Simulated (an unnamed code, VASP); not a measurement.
## InNi2SbO6 in two plane-wave programs

Wanted: the spread between two codes on one cell, functional and k mesh. The cell is taken from a series of runs on this material, whose earlier steps may have relaxed, scaled, displaced or heated it; both programs get it as it stands.

Method: plane waves, with VASP 6.6.1 beside it; PBEsol, in the unnamed code.

### Step 1. Set-up

Symmetry: R3, No. 146, trigonal system. Conventional cell: a = 5.203 Å, b = 5.203 Å, c = 13.975 Å, α = 90.00°, β = 90.00°, γ = 120.00°. Nearest to In lie 6 O at 2.11 to 2.27 Å. Nearest to Ni lie 6 O at 2.01 to 2.07 Å. Nearest to Ni lie 6 O at 2.03 to 2.10 Å. Nearest to Sb lie 6 O at 2.00 to 2.06 Å. Nearest to O lie 1 Sb at 2.00 Å and 2 Ni at 2.03 to 2.07 Å and 1 In at 2.27 Å. Nearest to O lie 2 Ni at 2.01 to 2.10 Å and 1 Sb at 2.06 Å and 1 In at 2.11 Å. Farther neighbours and most contacts between anions are not listed.

Coordinates:

```cif
data_structure
_symmetry_space_group_name_H-M 'R3:H'
_symmetry_Int_Tables_number 146
_cell_length_a 5.2032
_cell_length_b 5.2032
_cell_length_c 13.9748
_cell_angle_alpha 90.000
_cell_angle_beta 90.000
_cell_angle_gamma 120.000
_cell_volume 327.65
loop_
_atom_site_label
_atom_site_type_symbol
_atom_site_symmetry_multiplicity
_atom_site_Wyckoff_symbol
_atom_site_fract_x
_atom_site_fract_y
_atom_site_fract_z
_atom_site_occupancy
In1 In 3 a 0.00000 0.00000 0.20682 1
Ni1 Ni 3 a 0.00000 0.00000 0.00110 1
Ni2 Ni 3 a 0.33333 0.66667 0.16217 1
Sb1 Sb 3 a 0.66667 0.33333 0.03057 1
O1 O 9 b 0.68765 0.68888 0.09344 1
O2 O 9 b 0.02851 0.64066 0.26515 1
```

### Step 2. The unnamed code: relaxation of cell and atoms, PBEsol

The unnamed code runs on its default PAW (the set named soft_2) files.

The relaxed volume is the usual yardstick between codes: in a stiff, nearly cubic crystal its relative difference is about their pressure difference at one cell divided by the bulk modulus.

The input, input.yaml:

```yaml
crystal:
  lattice:
    - [2.6015919441, 1.5020298092, 4.6582750913]
    - [-2.6015919441, 1.5020298092, 4.6582750913]
    - [0.0, -3.0040596185, 4.6582750913]
  atoms:
    - { symbol: In, position: [0.2068198485, 0.2068198485, 0.2068198485] }
    - { symbol: Ni, position: [1.0011000392, 1.0011000392, 1.0011000392], spin: -1.51 }
    - { symbol: Ni, position: [0.4954988253, 0.4954988253, 0.4954988253], spin: 1.53 }
    - { symbol: Sb, position: [0.6972361369, 0.6972361369, 0.6972361369] }
    - { symbol: O, position: [0.7810874805, 0.094667211, 0.4045532575] }
    - { symbol: O, position: [0.094667211, 0.4045532575, 0.7810874805] }
    - { symbol: O, position: [0.4045532575, 0.7810874805, 0.094667211] }
    - { symbol: O, position: [0.2936557536, 0.8772975795, 0.624482198] }
    - { symbol: O, position: [0.8772975795, 0.624482198, 0.2936557536] }
    - { symbol: O, position: [0.624482198, 0.2936557536, 0.8772975795] }
kpoints:
  mp_grid: { grid: [9, 9, 9] }
hamiltonian:
  xc: pbesol
scf:
  occupations: { method: gaussian, width: 0.01 }
output:
  forces: true
  stress: true
  eigenvalues: true
  populations: true
magnetization:
  spin_polarized: true
relax:
  adjacent_minimum: "off"
  f_tol: 0.001
  max_steps: 60
  cell: { stress_tol: 0.01 }
```

Command:

```
$ dft run input.yaml --threads 16 --pin off --max-ram 61440MiB --backend cuda --events-out ev --progress --plain --runs-dir out --max-vram 78GiB
```

The log of the run:

```text
Engine: dft, aarch64-unknown-linux-gnu
Pseudopotentials: kind: paw
Pseudopotential: In, paw, valence charge 13, recommended cutoff 420 eV (normal), In.paw
Pseudopotential: Ni, paw, valence charge 18, recommended cutoff 420 eV (normal), Ni.paw
Pseudopotential: Sb, paw, valence charge 15, recommended cutoff 420 eV (normal), Sb.paw
Pseudopotential: O, paw, valence charge 6, recommended cutoff 420 eV (normal), O.paw
Functional definition: PBEsol
  exchange = pbesol_x
  correlation = pbesol_c
device memory: the entry about to start is reckoned to put 22.3 GiB on a device that reports 167.6 GiB free (of which the cap on the GPU budget leaves the run 78.0 GiB)
GPU FFT provider: cuFFT
GPU libraries: cuBLAS 13.8.1, cuFFT 12.4.0, cuSOLVER 12.3.2
[...]
Basis set: ecut = 420 eV, 2139 PW (Γ), exchange–correlation on 80×80×80 points (8 copies of the dense FFT grid, shifted against one another)
[...]
k-points: 125 of 729 (time reversal used)
[...]
4      O      6.8117    -0.0077
     5      O      6.8117    -0.0077
     6      O      6.8117    -0.0077
     7      O      6.7997     0.0026
     8      O      6.7997     0.0026
     9      O      6.7997     0.0026
  spilling = 0.005027 (of n_electrons = 100.000000)
```

Elapsed: 12 s, on 1 × NVIDIA GB200 (shared by up to 2 runs) with 16 threads of Arm Neoverse V2, shared host; peak memory 1.2 GiB.

### Step 3. VASP: relaxation of cell and atoms, PBEsol

The same cell, functional, mesh and smearing now go to VASP, with its own data sets.

Lines of VASP's logs that name or quote its potential files are left out.

The input, INCAR:

```
SYSTEM = InNi2SbO6
PREC = Accurate
ENCUT = 600
EDIFF = 1E-07
NELM = 200
ISMEAR = 0
SIGMA = 0.01
LREAL = .FALSE.
ALGO = Normal
GGA = PS
NBANDS = 53
ISPIN = 2
MAGMOM = -0 -1.37 1.39 0 -0.01 -0.01 -0.01 0.01 0.01 0.01
LASPH = .TRUE.
LMAXMIX = 4
LORBIT = 11
LWAVE = .FALSE.
LCHARG = .FALSE.
ISIF = 3
IBRION = 2
NSW = 80
EDIFFG = -0.005
GGA_COMPAT = .FALSE.
NELMIN = 4
KPAR = 2
```

The input, POSCAR:

```
InNi2SbO6
1.0
    2.6015919441      1.5020298092      4.6582750913
   -2.6015919441      1.5020298092      4.6582750913
    0.0000000000     -3.0040596185      4.6582750913
In Ni Sb O
1 2 1 6
Direct
    0.2068198485      0.2068198485      0.2068198485
    0.0011000392      0.0011000392      0.0011000392
    0.4954988253      0.4954988253      0.4954988253
    0.6972361369      0.6972361369      0.6972361369
    0.7810874805      0.0946672110      0.4045532575
    0.0946672110      0.4045532575      0.7810874805
    0.4045532575      0.7810874805      0.0946672110
    0.2936557536      0.8772975795      0.6244821980
    0.8772975795      0.6244821980      0.2936557536
    0.6244821980      0.2936557536      0.8772975795
```

The input, KPOINTS:

```
Automatic mesh
0
Gamma
9 9 9
0 0 0
```

The projector-augmented-wave data sets are In_d, Ni, Sb and O (PBE family, release 64).

Command:

```
$ mpirun -np 2 vasp_std
```

The log of the run:

```text
[banner, memory and clock lines left out]
running    2 mpi-ranks, on    1 nodes
 distrk:  each k-point on    1 cores,    2 groups
 distr:  one band on    1 cores,    1 groups

 POSCAR found type information on POSCAR InNiSbO
 POSCAR found :  4 types and      10 ions
|                                                                             |
|               ----> ADVICE to this user running VASP <----                  |
|                                                                             |
|     You enforced a specific xc type in the INCAR file but a different       |
|     [... a line on the potential file left out ...]
|     I HOPE YOU KNOW WHAT YOU ARE DOING!                                     |
|                                                                             |

 LDA part: xc-table for (Slater+PW92), standard interpolation
 POSCAR, INCAR and KPOINTS ok, starting setup
 FFT: planning ... GRIDC
 FFT: planning ... GRID_SOFT
 FFT: planning ... GRID
 WAVECAR not read
 entering main loop
       N       E                     dE             d eps       ncg     rms          rms(c)
DAV:   1     0.954982887496E+03    0.95498E+03   -0.35701E+04 26584   0.189E+03
DAV:   2     0.955840647878E+02   -0.85940E+03   -0.78876E+03 28025   0.506E+02
DAV:   3    -0.638325696598E+02   -0.15942E+03   -0.15257E+03 29567   0.213E+02
DAV:   4    -0.741559970383E+02   -0.10323E+02   -0.10068E+02 32621   0.560E+01
DAV:   5    -0.744911738591E+02   -0.33518E+00   -0.33387E+00 33480   0.107E+01    0.322E+01
DAV:   6    -0.805466319278E+02   -0.60555E+01   -0.19417E+02 40335   0.119E+02    0.558E+01
DAV:   7    -0.629854218252E+02    0.17561E+02   -0.38348E+01 34497   0.110E+02    0.122E+01
DAV:   8    -0.632684334592E+02   -0.28301E+00   -0.11703E+01 36832   0.330E+01    0.814E+00
DAV:   9    -0.633275635457E+02   -0.59130E-01   -0.42039E+00 37044   0.225E+01    0.687E+00
DAV:  10    -0.631340710124E+02    0.19349E+00   -0.15379E+00 36840   0.143E+01    0.257E+00
DAV:  11    -0.631279264410E+02    0.61446E-02   -0.12820E-01 37912   0.302E+00    0.153E+00
DAV:  12    -0.631294835051E+02   -0.15571E-02   -0.18860E-02 36718   0.128E+00    0.730E-01
DAV:  13    -0.631297931448E+02   -0.30964E-03   -0.33013E-03 36062   0.503E-01    0.202E-01
DAV:  14    -0.631298057024E+02   -0.12558E-04   -0.38286E-04 33087   0.169E-01    0.104E-01
DAV:  15    -0.631298029010E+02    0.28014E-05   -0.76605E-05 36248   0.799E-02    0.566E-02
DAV:  16    -0.631298041898E+02   -0.12888E-05   -0.15582E-05 31974   0.288E-02    0.305E-02
DAV:  17    -0.631298050211E+02   -0.83134E-06   -0.58541E-06 36320   0.228E-02    0.670E-03
DAV:  18    -0.631298050519E+02   -0.30846E-07   -0.90497E-07 32376   0.765E-03
   1 F= -.63129805E+02 E0= -.63129805E+02  d E =-.631298E+02  mag=    -0.0000
[... from here on, the cycles between the ionic steps are left out ...]
   2 F= -.63129928E+02 E0= -.63129928E+02  d E =-.122636E-03  mag=     0.0000
   3 F= -.63129970E+02 E0= -.63129970E+02  d E =-.165096E-03  mag=     0.0000
   4 F= -.63130010E+02 E0= -.63130010E+02  d E =-.396310E-04  mag=     0.0000
   5 F= -.63130013E+02 E0= -.63130013E+02  d E =-.429431E-04  mag=     0.0000
   6 F= -.63130015E+02 E0= -.63130015E+02  d E =-.443894E-04  mag=     0.0000
   7 F= -.63130028E+02 E0= -.63130028E+02  d E =-.137077E-04  mag=     0.0000
   8 F= -.63130028E+02 E0= -.63130028E+02  d E =-.138866E-04  mag=     0.0000
 curvature:  -0.85 expect dE=-0.878E-05 dE for cont linesearch -0.317E-07
 trial: gam= 0.31712 g(F)=  0.650E-05 g(S)=  0.388E-05 ort = 0.119E-05 (trialstep = 0.104E+01)
 search vector abs. value=  0.150E-04
 bond charge predicted
       N       E                     dE             d eps       ncg     rms          rms(c)
DAV:   1    -0.631300287373E+02   -0.31627E-06   -0.39076E-03 27916   0.304E-01    0.324E-02
DAV:   2    -0.631300354332E+02   -0.66959E-05   -0.15523E-04 35867   0.999E-02    0.159E-02
DAV:   3    -0.631300349665E+02    0.46675E-06   -0.11976E-05 37730   0.458E-02    0.107E-02
DAV:   4    -0.631300347514E+02    0.21509E-06   -0.13109E-06 35696   0.143E-02    0.505E-03
DAV:   5    -0.631300346512E+02    0.10015E-06   -0.51434E-07 25632   0.113E-02    0.389E-03
DAV:   6    -0.631300345850E+02    0.66258E-07   -0.56942E-07 22924   0.112E-02
   9 F= -.63130035E+02 E0= -.63130035E+02  d E =-.616138E-05  mag=     0.0000
 trial-energy change:   -0.000006  1 .order   -0.000006   -0.000011   -0.000000
 step:   1.0456(harm=  1.0464)  dis= 0.00055  next Energy=   -63.130035 (dE=-0.616E-05)
 reached required accuracy - stopping structural energy minimisation
```

Parts of OUTCAR (step 3):

```text
ion  position               nearest neighbor table
   1  0.207  0.207  0.207-  10 2.11   8 2.11   9 2.11   5 2.27   6 2.27   7 2.27   2 2.87   3 3.07
                             3 3.07   3 3.07   2 3.49   2 3.49   2 3.49   4 3.72   4 3.72   4 3.72
   2  0.001  0.001  0.001-   9 2.01   8 2.01  10 2.01   6 2.07   5 2.07   7 2.07   1 2.87   4 3.03
                             4 3.03   4 3.03   1 3.49   1 3.49   1 3.49
   3  0.495  0.495  0.495-   6 2.03   7 2.03   5 2.03   9 2.10  10 2.10   8 2.10   4 2.82   1 3.07
                             1 3.07   1 3.07
   4  0.697  0.697  0.697-   5 2.00   7 2.00   6 2.00  10 2.06   9 2.06   8 2.06   3 2.82   2 3.03
                             2 3.03   2 3.03   1 3.72   1 3.72   1 3.72   1 3.88   1 3.88   1 3.88
   5  0.781  0.095  0.405-   4 2.00   3 2.03   2 2.07   1 2.27
   6  0.095  0.405  0.781-   4 2.00   3 2.03   2 2.07   1 2.27
   7  0.405  0.781  0.095-   4 2.00   3 2.03   2 2.07   1 2.27
   8  0.294  0.877  0.624-   2 2.01   4 2.06   3 2.10   1 2.11
   9  0.877  0.624  0.294-   2 2.01   4 2.06   3 2.10   1 2.11
  10  0.624  0.294  0.877-   2 2.01   4 2.06   3 2.10   1 2.11

  LATTYP: Found a trigonal (rhomboedric) cell.
 ALAT       =     5.5429144877
 COS(alpha) =     0.5594126775

 Subroutine GETGRP returns: Found  3 space group operations
 (whereof  3 operations were pure point group operations)

The static configuration has the point symmetry C_3 .

 Found    125 irreducible k-points:

   k-points           NKPTS =    125   k-points in BZ     NKDIM =    125   number of bands    NBANDS=     53

   dimension x,y,z NGX =    48 NGY =   48 NGZ =   48
   dimension x,y,z NGXF=    96 NGYF=   96 NGZF=   96

   ENCUT  =  600.0 eV  44.10 Ry    6.64 a.u.  11.07 11.07 11.07*2*pi/ulx,y,z

   NELECT =      74.0000    total number of electrons

 k-points in reciprocal lattice and weights: Automatic mesh
   0.00000000  0.00000000  0.00000000       0.001
   0.11111111 -0.00000000 -0.00000000       0.008
   0.22222222  0.00000000 -0.00000000       0.008
   0.33333333  0.00000000 -0.00000000       0.008
   0.44444444  0.00000000 -0.00000000       0.008
   0.11111111  0.11111111 -0.00000000       0.008
   0.22222222  0.11111111 -0.00000000       0.008
  -0.22222222 -0.00000000 -0.11111111       0.008
   0.33333333  0.11111111 -0.00000000       0.008
[...]
0.44444444  0.44444444  0.44444444       0.003
  -0.44444444  0.44444444  0.44444444       0.008

 average (electrostatic) potential at core
       1 -93.1365       2 -83.7961       3 -83.7952       4 -86.3753       5 -68.3394
       6 -68.3394       7 -68.3394       8 -68.2947       9 -68.2947      10 -68.2947

 E-fermi :   7.2755

 spin component 1
 k-point     1 :       0.0000    0.0000    0.0000
  band No.  band energies     occupation
    ...
     33       6.1665      1.00000
     34       6.1665      1.00000
     35       6.5059      1.00000
     36       7.0573      1.00000
     37       7.0573      1.00000
     38       7.3981      0.00000
     39       9.0086      0.00000
     40       9.0086      0.00000
     41      10.7716      0.00000
     42      13.3514      0.00000
    ...

 k-point     2 :       0.1111   -0.0000   -0.0000
  band No.  band energies     occupation
    ...
     33       6.1388      1.00000
     34       6.2603      1.00000
     35       6.5823      1.00000
     36       7.0109      1.00000
     37       7.0614      1.00000
     38       7.6828      0.00000
     39       8.9488      0.00000
     40       8.9818      0.00000
     41      10.8625      0.00000
     42      13.1671      0.00000
    ...

 k-point     3 :       0.2222    0.0000   -0.0000
  band No.  band energies     occupation
    ...
     33       6.1542      1.00000
     34       6.3554      1.00000
     35       6.6720      1.00000
     36       6.9207      1.00000
     37       7.0804      1.00000
     38       8.2527      0.00000
     39       8.8410      0.00000
     40       8.9440      0.00000
     41      10.9544      0.00000
     42      12.9689      0.00000
    ...

 k-point     4 :       0.3333    0.0000   -0.0000
  band No.  band energies     occupation
    ...
     33       6.1982      1.00000
     34       6.4048      1.00000
     35       6.6529      1.00000
     36       6.8939      1.00000
     37       7.1180      1.00000
     38       8.5243      0.00000
     39       8.7778      0.00000
     40       9.1686      0.00000
     41      10.8219      0.00000
     42      12.8710      0.00000
    ...

 k-point     5 :       0.4444    0.0000   -0.0000
  band No.  band energies     occupation
    ...
     33       6.2783      1.00000
     34       6.3902      1.00000
     35       6.5724      1.00000
     36       6.9237      1.00000
     37       7.1515      1.00000
     38       8.4840      0.00000
     39       8.7487      0.00000
     40       9.5544      0.00000
     41      10.5771      0.00000
     42      12.9593      0.00000
    ...

 k-point     6 :       0.1111    0.1111   -0.0000
  band No.  band energies     occupation
    ...
     33       6.0814      1.00000
     34       6.2904      1.00000
     35       6.5852      1.00000
     36       6.9969      1.00000
     37       7.0616      1.00000
     38       7.7664      0.00000
     39       8.9145      0.00000
     40       9.0011      0.00000
     41      10.8690      0.00000
     42      13.1582      0.00000
    ...

  Total       -0.0034268     -0.0034268     -0.0068252     -0.0000748      0.0000000     -0.0000000
  in kB       -0.0502831     -0.0502831     -0.1001499     -0.0010979      0.0000000     -0.0000000
  external PRESSURE =      -0.0669054 kB  Pullay stress =       0.0000000 kB

  energy-cutoff  :      600.00
  volume of cell :      109.19
      direct lattice vectors                 reciprocal lattice vectors
     2.601399926  1.501925896  4.657652285     0.192203759  0.110969405  0.071566814
    -2.601405944  1.501915473  4.657652285    -0.192204203  0.110968635  0.071566814
     0.000006018 -3.003841369  4.657652285     0.000000445 -0.221938040  0.071566814

 POSITION                                       TOTAL-FORCE (eV/Angst)
 -----------------------------------------------------------------------------------
     -0.00000     -0.00000      2.89020        -0.000000     -0.000000      0.000365
     -0.00000     -0.00000      0.01561        -0.000000     -0.000000      0.001963
     -0.00000     -0.00000      6.92379        -0.000000     -0.000000      0.000059
     -0.00000     -0.00000      9.74167        -0.000000     -0.000000      0.001650
      1.78385      0.10192      5.96298        -0.000096     -0.000533     -0.000869
     -0.80366     -1.59581      5.96298        -0.000413      0.000350     -0.000869
     -0.98019      1.49390      5.96298         0.000510      0.000183     -0.000869
     -1.51748     -0.11926      8.36277         0.001044     -0.000246     -0.000477
      0.65545      1.37381      8.36277        -0.000735     -0.000781     -0.000477
      0.86203     -1.25455      8.36277        -0.000309      0.001028     -0.000477
 -----------------------------------------------------------------------------------
    total drift:                               -0.000000     -0.000000     -0.001563

  FREE ENERGIE OF THE ION-ELECTRON SYSTEM (eV)
  ---------------------------------------------------
  free  energy   TOTEN  =       -63.1300345850 eV

  energy  without entropy=      -63.1300345850  energy(sigma->0) =      -63.13003458

 reached required accuracy - stopping structural energy minimisation

 total charge
# of ion       s       p       d       tot
------------------------------------------
    1        0.644   0.641  10.067  11.352
    2        0.365   0.482   8.262   9.109
    3        0.348   0.448   8.256   9.052
    4        0.982   1.029   0.257   2.268
    5        1.563   3.421   0.000   4.984
    6        1.563   3.421   0.000   4.984
    7        1.563   3.421   0.000   4.984
    8        1.562   3.435   0.000   4.997
    9        1.562   3.435   0.000   4.997
   10        1.562   3.435   0.000   4.997
--------------------------------------------------
tot         11.715  23.168  26.842  61.725

 magnetization (x)
# of ion       s       p       d       tot
------------------------------------------
    1       -0.002  -0.002  -0.001  -0.004
    2        0.003   0.006  -1.372  -1.364
    3       -0.002  -0.006   1.387   1.379
    4        0.003   0.000   0.001   0.004
    5        0.001  -0.009   0.000  -0.009
    6        0.001  -0.009   0.000  -0.009
    7        0.001  -0.009   0.000  -0.009
    8       -0.001   0.007   0.000   0.006
    9       -0.001   0.007   0.000   0.006
   10       -0.001   0.007   0.000   0.006
--------------------------------------------------
tot         -0.001  -0.007   0.015   0.007

[... 6 further parts left out ...]
```

The magnetic state follows from one typed start and may not be the lowest. The run keeps the 3 symmetry operations of its start, so it cannot find a distortion of lower symmetry.

### Step 4. Side by side

Known differences besides the potentials themselves: VASP starts from the moments at which the unnamed code ended; the data sets hold 100 valence electrons in the unnamed code (on its default PAW (the set named soft_2) files) and 74 in VASP; the cutoff is 420 eV in the unnamed code and 600 eV in VASP; the unnamed code makes its cores anew for this functional, VASP keeps those of its PBE data sets; site moments are counted in spheres of each program's own size. Total energies have different zeros and are not compared.

The two programs side by side:

```
                                         quantity  unnamed   VASP  difference
                                      volume (Å³)  109.21  109.19     +0.02 %
edge a after relaxation, in the typed setting (Å)   5.543   5.542     +0.01 %
                               moment on Ni3 (μB)    1.39    1.38       +0.01
                               moment on Ni2 (μB)   -1.37   -1.36       -0.01
```

### Step 5. Results

| Quantity | Value |
| --- | --- |
| difference in volume (relaxation of cell and atoms, PBEsol) | 0.016 % |

What this shows: The difference in volume is 0.016 % (relaxation of cell and atoms, PBEsol), within the 1.2 % picked in this series as the mark of a large difference, as far as the stopping tolerances let one tell. The data sets hold unlike numbers of valence electrons (100 in the unnamed code and 74 in VASP), so part of the differences may come from the potentials. How closely two codes agree says nothing of how well the functional describes the real material.

[Lines on the potential files, build, host, timing and source positions are cut from VASP's logs without a mark.]

[Logs are printed without paths, hosts, clocks, repeated set-up lines and the standing remarks that a program may print on its own settings, such as how far it seeks lower states.]

[Hosts, paths, dates, database ids (printed as entryN), source tags and the programs' standing remarks are cut or masked in the printed files.]

[VASP runs that did not converge can be left out without a line of their own.]
